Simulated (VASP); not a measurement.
# LuZn (Pm-3m) in VASP: notebook

LuZn is run at these levels: PBEsol; tasks: single point, relaxation of cell and atoms.

Everything below comes from runs of VASP 6.6.1. Logs are shortened: lines on timing, memory, paths and dates and some standing lists are left out, and cuts for length are marked.

### Step 1. The cell of the first run

Symmetry: Pm-3m, No. 221, cubic system. Conventional cell: a = 3.431 Å, b = 3.431 Å, c = 3.431 Å, α = 90.00°, β = 90.00°, γ = 90.00°. Lu (site symmetry m-3m) has 8 Zn at 2.97 Å and 6 Lu at 3.43 Å within 3.9 Å. Zn (site symmetry m-3m) has 8 Lu at 2.97 Å and 6 Zn at 3.43 Å within 3.9 Å.

### Step 2. Single point, PBEsol

Input file INCAR:

```
  ALGO = Normal
  EDIFF = 1E-6
  ENCUT = 520
  GGA = PS
  ISIF = 2
  ISMEAR = 0
  LASPH = T
  LCHARG = F
  LREAL = F
  LWAVE = F
  NBANDS = 26
  NELM = 100
  PREC = Accurate
  SIGMA = 0.1
```

Input file KPOINTS:

```
k-points
0
Gamma
  12 12 12
```

Input file POSCAR:

```
LuZn
1.0
    3.4307485434      0.0000000000      0.0000000000
    0.0000000000      3.4307485434      0.0000000000
    0.0000000000      0.0000000000      3.4307485434
Lu Zn
1 1
Direct
    0.0000000000      0.0000000000      0.0000000000
    0.5000000000      0.5000000000      0.5000000000
```

Potentials or basis: VASP PAW PBE potentials, release 64 (Lu, Zn).

Run with:

```bash
> cat potpaw_PBE.64/Lu/POTCAR potpaw_PBE.64/Zn/POTCAR > POTCAR
> mpirun -np 1 vasp_std > vasp.out
```

OUTCAR:

```text
EDIFF = 1E-6
   ENCUT = 520
   GGA = PS
   ISIF = 2
   ISMEAR = 0
   LASPH = T
   LREAL = F
   NELM = 100
   PREC = Accurate

 ion  position               nearest neighbor table
   1  0.000  0.000  0.000-   2 2.97   2 2.97   2 2.97   2 2.97   2 2.97   2 2.97   2 2.97   2 2.97

   2  0.500  0.500  0.500-   1 2.97   1 2.97   1 2.97   1 2.97   1 2.97   1 2.97   1 2.97   1 2.97

  LATTYP: Found a simple cubic cell.
 ALAT       =     3.4307485434

  Lattice vectors:

 A1 = (   3.4307485434,   0.0000000000,   0.0000000000)
 A2 = (   0.0000000000,   3.4307485434,   0.0000000000)
 A3 = (   0.0000000000,   0.0000000000,   3.4307485434)

Analysis of symmetry for initial positions (statically):
=====================================================================
 Subroutine PRICEL returns:
 Original cell was already a primitive cell.

 Routine SETGRP: Setting up the symmetry group for a
 simple cubic supercell.

 Subroutine GETGRP returns: Found 48 space group operations
 (whereof 48 operations were pure point group operations)
 out of a pool of 48 trial point group operations.

The static configuration has the point symmetry O_h .

Analysis of symmetry for dynamics (positions and initial velocities):
=====================================================================
 Subroutine PRICEL returns:
 Original cell was already a primitive cell.

 Routine SETGRP: Setting up the symmetry group for a
 simple cubic supercell.

 Subroutine GETGRP returns: Found 48 space group operations
 (whereof 48 operations were pure point group operations)
 out of a pool of 48 trial point group operations.

The dynamic configuration has the point symmetry O_h .

 Subroutine INISYM returns: Found 48 space group operations
 (whereof 48 operations are pure point group operations),
 and found     1 'primitive' translations

----------------------------------------------------------------------------------------

                                     Primitive cell

  volume of cell :      40.3800

  direct lattice vectors                    reciprocal lattice vectors
     3.430748543  0.000000000  0.000000000     0.291481578  0.000000000  0.000000000
     0.000000000  3.430748543  0.000000000     0.000000000  0.291481578  0.000000000
     0.000000000  0.000000000  3.430748543     0.000000000  0.000000000  0.291481578

  length of vectors
     3.430748543  3.430748543  3.430748543     0.291481578  0.291481578  0.291481578

  position of ions in fractional coordinates (direct lattice)
     0.000000000  0.000000000  0.000000000
     0.500000000  0.500000000  0.500000000

  ion indices of the primitive-cell ions
   primitive index   ion index
                 1           1
                 2           2

----------------------------------------------------------------------------------------

 KPOINTS: k-points

Automatic generation of k-mesh.
 Grid dimensions read from file:
 generate k-points for:   12   12   12

 Generating k-lattice:

  Cartesian coordinates                     Fractional coordinates (reciprocal lattice)
     0.024290132  0.000000000  0.000000000     0.083333333  0.000000000  0.000000000
     0.000000000  0.024290132  0.000000000     0.000000000  0.083333333  0.000000000
     0.000000000  0.000000000  0.024290132     0.000000000  0.000000000  0.083333333

  Length of vectors
     0.024290132  0.024290132  0.024290132

  Shift w.r.t. Gamma in fractional coordinates (k-lattice)
     0.000000000  0.000000000  0.000000000

 Subroutine IBZKPT returns following result:
 ===========================================

 Found     84 irreducible k-points:

 Following reciprocal coordinates:
            Coordinates               Weight
  0.000000  0.000000  0.000000      1.000000
  0.083333  0.000000  0.000000      6.000000
  0.166667  0.000000  0.000000      6.000000
  0.250000  0.000000  0.000000      6.000000
  0.333333  0.000000  0.000000      6.000000
  0.416667  0.000000  0.000000      6.000000
[... 16 lines left out ...]
  0.333333  0.333333  0.000000     12.000000
  0.416667  0.333333  0.000000     24.000000
 [... further k-points ...]
   k-points           NKPTS =     84   k-points in BZ     NKDIM =     84   number of bands    NBANDS=     26
   number of dos      NEDOS =    301   number of ions     NIONS =      2
   total plane-waves  NPLWV =  21952
   dimension x,y,z NGX =    28 NGY =   28 NGZ =   28
   dimension x,y,z NGXF=    56 NGYF=   56 NGZF=   56
   ions per type =               1   1
   NGX,Y,Z   is equivalent  to a cutoff of  13.57, 13.57, 13.57 a.u.
   NGXF,Y,Z  is equivalent  to a cutoff of  27.14, 27.14, 27.14 a.u.
 SYSTEM =  unknown system
   PREC   = accura    normal or accurate (medium, high low for compatibility)
   ISTART =      0    job   : 0-new  1-cont  2-samecut
   ICHARG =      2    charge: 1-file 2-atom 10-const
   ISPIN  =      1    spin polarized calculation?
   LNONCOLLINEAR =      F non collinear calculations
   LSORBIT =      F    spin-orbit coupling
   LASPH  =      T    aspherical Exc in radial PAW
   ENCUT  =  520.0 eV  38.22 Ry    6.18 a.u.   6.38  6.38  6.38*2*pi/ulx,y,z
   NELM   =    100;   NELMIN=  2; NELMDL= -5     # of ELM steps
   EDIFF  = 0.1E-05   stopping-criterion for ELM
   LREAL  =      F    real-space projection
   EDIFFG = 0.1E-04   stopping-criterion for IOM
   NSW    =      0    number of steps for IOM
   IBRION =     -1    ionic relax: 0-MD 1-quasi-New 2-CG
   NFREE  =      0    steps in history (QN), initial steepest desc. (CG)
   ISIF   =      2    stress and relaxation
   ISYM   =      2    0-nonsym 1-usesym 2-fastsym
   POTIM  = 0.5000    time-step for ionic-motion
   TEBEG  =    0.0;   TEEND  =   0.0 temperature during run
   PSTRESS=    0.0 pullay stress
   NELECT =      37.0000    total number of electrons
   NUPDOWN=      -1.0000    fix difference up-down
   EMIN   =  10.00;   EMAX   =-10.00  energy-range for DOS
   EFERMI =   0.00;   METHOD = LEGACY
   ISMEAR =     0;   SIGMA  =   0.10  broadening in eV -4-tet -1-fermi 0-gaus
   EFERMI_NEDOS =   21; number of points for ismear=-14 and -15
   IALGO  =     38    algorithm
   IMIX   =      4    mixing-type and parameters
     AMIX     =   0.40;   BMIX     =  1.00
     AMIX_MAG =   1.60;   BMIX_MAG =  1.00
  volume/ion in A,a.u.               =      20.19       136.25
  Fermi-wavevector in a.u.,A,eV,Ry     =   1.590083  3.004822 34.400489  2.528365
  Thomas-Fermi vector in A             =   2.688833
   LORBIT       =      0    0 simple, 1 ext, 2 COOP (PROOUT), +10 PAW based schemes
   GGA     = PS    functional components
   LHFCALC =     F    Hartree Fock is set to
   AEXX    =    0.0000 exact exchange contribution
   IVDW    =     0    specifies the selected vdW correction
   LEPSILON=     F    determine dielectric tensor
   LRPA    =     F    only Hartree local field effects (RPA)
 non-spin polarized calculation
 Gauss-broadening in eV      SIGMA  =   0.10
  energy-cutoff  :      520.00
  volume of cell :       40.38
 maximum number of plane-waves:      1108
 NGX is ok and might be reduce to    28
   NGX = 13   NGY = 13   NGZ = 13

 number of electron      36.9999986 magnetization

 Free energy of the ion-electron system (eV)
  ---------------------------------------------------
  ext. energy  EPLUGINS =         0.00000000
  ---------------------------------------------------
  free energy    TOTEN  =        -7.21450160 eV

  energy without entropy =       -7.20465444  energy(sigma->0) =       -7.20957802

 E-fermi :   2.7069     XC(G=0): -11.5907

 val. band max:        2.6838907629   @ k =   0.1667   0.1667   0.0000
 cond. band min:       2.7114040624   @ k =   0.1667   0.1667   0.0833
 fundamental gap:      0.0275132995
 Fermi energy:         2.7068600553

 k-point     1 :       0.0000    0.0000    0.0000
  band No.  band energies     occupation
      1     -53.5193      2.00000
      2     -24.0704      2.00000
      3     -24.0704      2.00000
      4     -24.0704      2.00000
      5      -5.3764      2.00000
      6      -4.5595      2.00000
[... 18 lines left out ...]
     25       7.9042      0.00000
     26      11.8935      0.00000

 k-point     2 :       0.0833    0.0000    0.0000
  band No.  band energies     occupation
      1     -53.5186      2.00000
      2     -24.0916      2.00000
      3     -24.0687      2.00000
      4     -24.0687      2.00000
      5      -5.2601      2.00000
      6      -4.5544      2.00000
[... 18 lines left out ...]
     25       8.8774      0.00000
     26      12.4017      0.00000

 k-point     3 :       0.1667    0.0000    0.0000
  band No.  band energies     occupation
      1     -53.5165      2.00000
      2     -24.1490      2.00000
      3     -24.0639      2.00000
      4     -24.0639      2.00000
      5      -4.9221      2.00000
      6      -4.5404      2.00000
[... 18 lines left out ...]
     25       9.9222      0.00000
     26      13.2456      0.00000

 k-point     4 :       0.2500    0.0000    0.0000
  band No.  band energies     occupation
      1     -53.5137      2.00000
      2     -24.2262      2.00000
      3     -24.0574      2.00000
      4     -24.0574      2.00000
      5      -4.5214      2.00000
      6      -4.5095      2.00000
[... 18 lines left out ...]
     25      10.9971      0.00000
     26      12.9930      0.00000
[... 496 lines left out ...]
      1     -53.5026      2.00000
      2     -24.3545      2.00000
      3     -24.1902      2.00000
      4     -24.0304      2.00000
      5      -4.5050      2.00000
      6      -4.4687      2.00000
[... 18 lines left out ...]
     25      11.3657      0.00000
     26      12.8697      0.00000

 k-point    23 :       0.3333    0.3333    0.0000
  band No.  band energies     occupation
      1     -53.5027      2.00000
      2     -24.2758      2.00000
      3     -24.2677      2.00000
      4     -24.0304      2.00000
      5      -4.5327      2.00000
      6      -4.4727      2.00000
[... 18 lines left out ...]
     25      12.0162      0.00000
     26      12.4793      0.00000

 k-point    24 :       0.4167    0.3333    0.0000
  band No.  band energies     occupation
      1     -53.5006      2.00000
      2     -24.3243      2.00000
      3     -24.2642      2.00000
      4     -24.0254      2.00000
      5      -4.5571      2.00000
      6      -4.4775      2.00000
[... 18 lines left out ...]
     25      11.3281      0.00000
     26      12.0759      0.00000

 [... further k-points ...]

------------------------ aborting loop because EDIFF is reached ----------------------------------------

  FORCE on cell =-STRESS in cart. coord.  units (eV):
  Direction    XX          YY          ZZ          XY          YZ          ZX
  --------------------------------------------------------------------------------------
  -------------------------------------------------------------------------------------
  Total        0.0610539      0.0610539      0.0610539     -0.0000000      0.0000000     -0.0000000
  in kB        2.4224651      2.4224651      2.4224651     -0.0000000      0.0000000     -0.0000000
  external PRESSURE =       2.4224651 kB  Pullay stress =       0.0000000 kB

 VOLUME and BASIS-vectors are now :
 -----------------------------------------------------------------------------
  energy-cutoff  :      520.00
  volume of cell :       40.38
      direct lattice vectors                 reciprocal lattice vectors
     3.430748543  0.000000000  0.000000000     0.291481578  0.000000000  0.000000000
     0.000000000  3.430748543  0.000000000     0.000000000  0.291481578  0.000000000
     0.000000000  0.000000000  3.430748543     0.000000000  0.000000000  0.291481578

 POSITION                                       TOTAL-FORCE (eV/Angst)
 -----------------------------------------------------------------------------------
      0.00000      0.00000      0.00000         0.000000      0.000000      0.000000
      1.71537      1.71537      1.71537         0.000000      0.000000      0.000000
 -----------------------------------------------------------------------------------
    total drift:                               -0.000000      0.000000      0.000000

  FREE ENERGIE OF THE ION-ELECTRON SYSTEM (eV)
  ---------------------------------------------------
  free  energy   TOTEN  =        -7.2145016023 eV

  energy  without entropy=       -7.2046544437  energy(sigma->0) =       -7.20957802
```

Run time: 37 s. Hardware: 1 thread of Intel Xeon 6975P-C (Granite Rapids), shared host; peak memory 0.23 GiB.

What came out:

```
Free energy            : -7.2145 eV
Pressure               : 0.2 GPa
Band gap on the k mesh : zero (an odd number of electrons rules out a gap without spin polarisation)
```

Caveat: the PAW data sets were made with another functional, which shifts forces and pressure a little; spin-orbit coupling is left out, which moves the levels of the heavy elements.

### Step 3. Relaxation of cell and atoms, PBEsol

This run uses another cell than the first one, of 21.27 Å³/atom.

Input file INCAR:

```
SYSTEM = LuZn
PREC = Accurate
ENCUT = 600
EDIFF = 1E-6
ISMEAR = 0
SIGMA = 0.1
LREAL = .FALSE.
LASPH = .TRUE.
NELM = 100
ALGO = Normal
ISIF = 3
LWAVE = .FALSE.
LCHARG = .FALSE.
GGA = PS
IBRION = 2
NSW = 70
EDIFFG = -0.005
```

Input file KPOINTS:

```
regular mesh
0
G
  12 12 12
  0 0 0
```

Input file POSCAR:

```
LuZn
1.0
    3.4910000000      0.0000000000      0.0000000000
    0.0000000000      3.4910000000      0.0000000000
    0.0000000000      0.0000000000      3.4910000000
Lu Zn
1 1
Direct
    0.0000000000      0.0000000000      0.0000000000
    0.5000000000      0.5000000000      0.5000000000
```

Potentials or basis: VASP PAW PBE potentials, release 64 (Lu, Zn).

Run with:

```bash
> cat potpaw_PBE.64/Lu/POTCAR potpaw_PBE.64/Zn/POTCAR > POTCAR
> mpirun -np 1 vasp_std > vasp.out
```

Wall time 3.1 min (1 thread of Intel Xeon 6975P-C (Granite Rapids), shared host); peak memory 0.26 GiB.

Results (log left out):

* Free energy: -7.2155 eV
* Relaxed volume: 20.29 Å³/atom
* Relaxed cell: a = 3.437 Å, b = 3.437 Å, c = 3.437 Å, α = 90.00°, β = 90.00°, γ = 90.00°
* Space group after relaxing (to 0.1 Å): Pm-3m (No. 221)
* Energy gained by relaxing: 10.7 meV/atom
* Ionic steps: 7
* Pressure after relaxing: 0.0 GPa
* Band gap on the k mesh: zero (an odd number of electrons rules out a gap without spin polarisation)

Step by step:
```
step  energy change (eV)  largest force (eV/Å)  pressure (GPa)  volume (Å³)
   1              0.0000                0.0000           -3.33        42.55
   2             -0.0189                0.0000            1.65        39.88
   3             -0.0214                0.0000           -0.05        40.57
   4             -0.0214                0.0000           -0.05        40.53
   5             -0.0208                0.0000            0.46        40.20
   6             -0.0214                0.0000            0.13        40.49
   7             -0.0214                0.0000            0.00        40.58
```

Final structure:
```cif
data_structure
_symmetry_space_group_name_H-M 'P 1'
_symmetry_Int_Tables_number 1
_cell_length_a 3.4365
_cell_length_b 3.4365
_cell_length_c 3.4365
_cell_angle_alpha 90.000
_cell_angle_beta 90.000
_cell_angle_gamma 90.000
_cell_volume 40.58
loop_
_atom_site_label
_atom_site_type_symbol
_atom_site_fract_x
_atom_site_fract_y
_atom_site_fract_z
_atom_site_occupancy
Lu1 Lu 0.00000 0.00000 0.00000 1
Zn1 Zn 0.50000 0.50000 0.50000 1
```

Levels at points of the mesh, in eV from the Fermi level:
| k point | band 17 | band 18 | band 19 | band 20 | band 21 | band 22 |
| --- | --- | --- | --- | --- | --- | --- |
| (0.00, 0.00, 0.00) | -4.94 | 0.10 | 0.10 | 5.11 | 5.11 | 5.11 |
| (0.50, 0.00, 0.00) | -4.32 | -4.28 | 0.58 | 1.72 | 1.72 | 5.32 |
| (0.50, 0.50, 0.00) | -4.07 | -0.40 | -0.40 | -0.15 | 3.39 | 3.39 |
| (0.50, 0.50, 0.50) | -2.04 | -2.04 | -2.04 | 0.09 | 5.30 | 5.30 |

Caveat: the PAW data sets were made with another functional, which shifts forces and pressure a little; spin-orbit coupling is left out, which moves the levels of the heavy elements.

The gap in the log of VASP goes by the Fermi energy; the results here count the filled bands.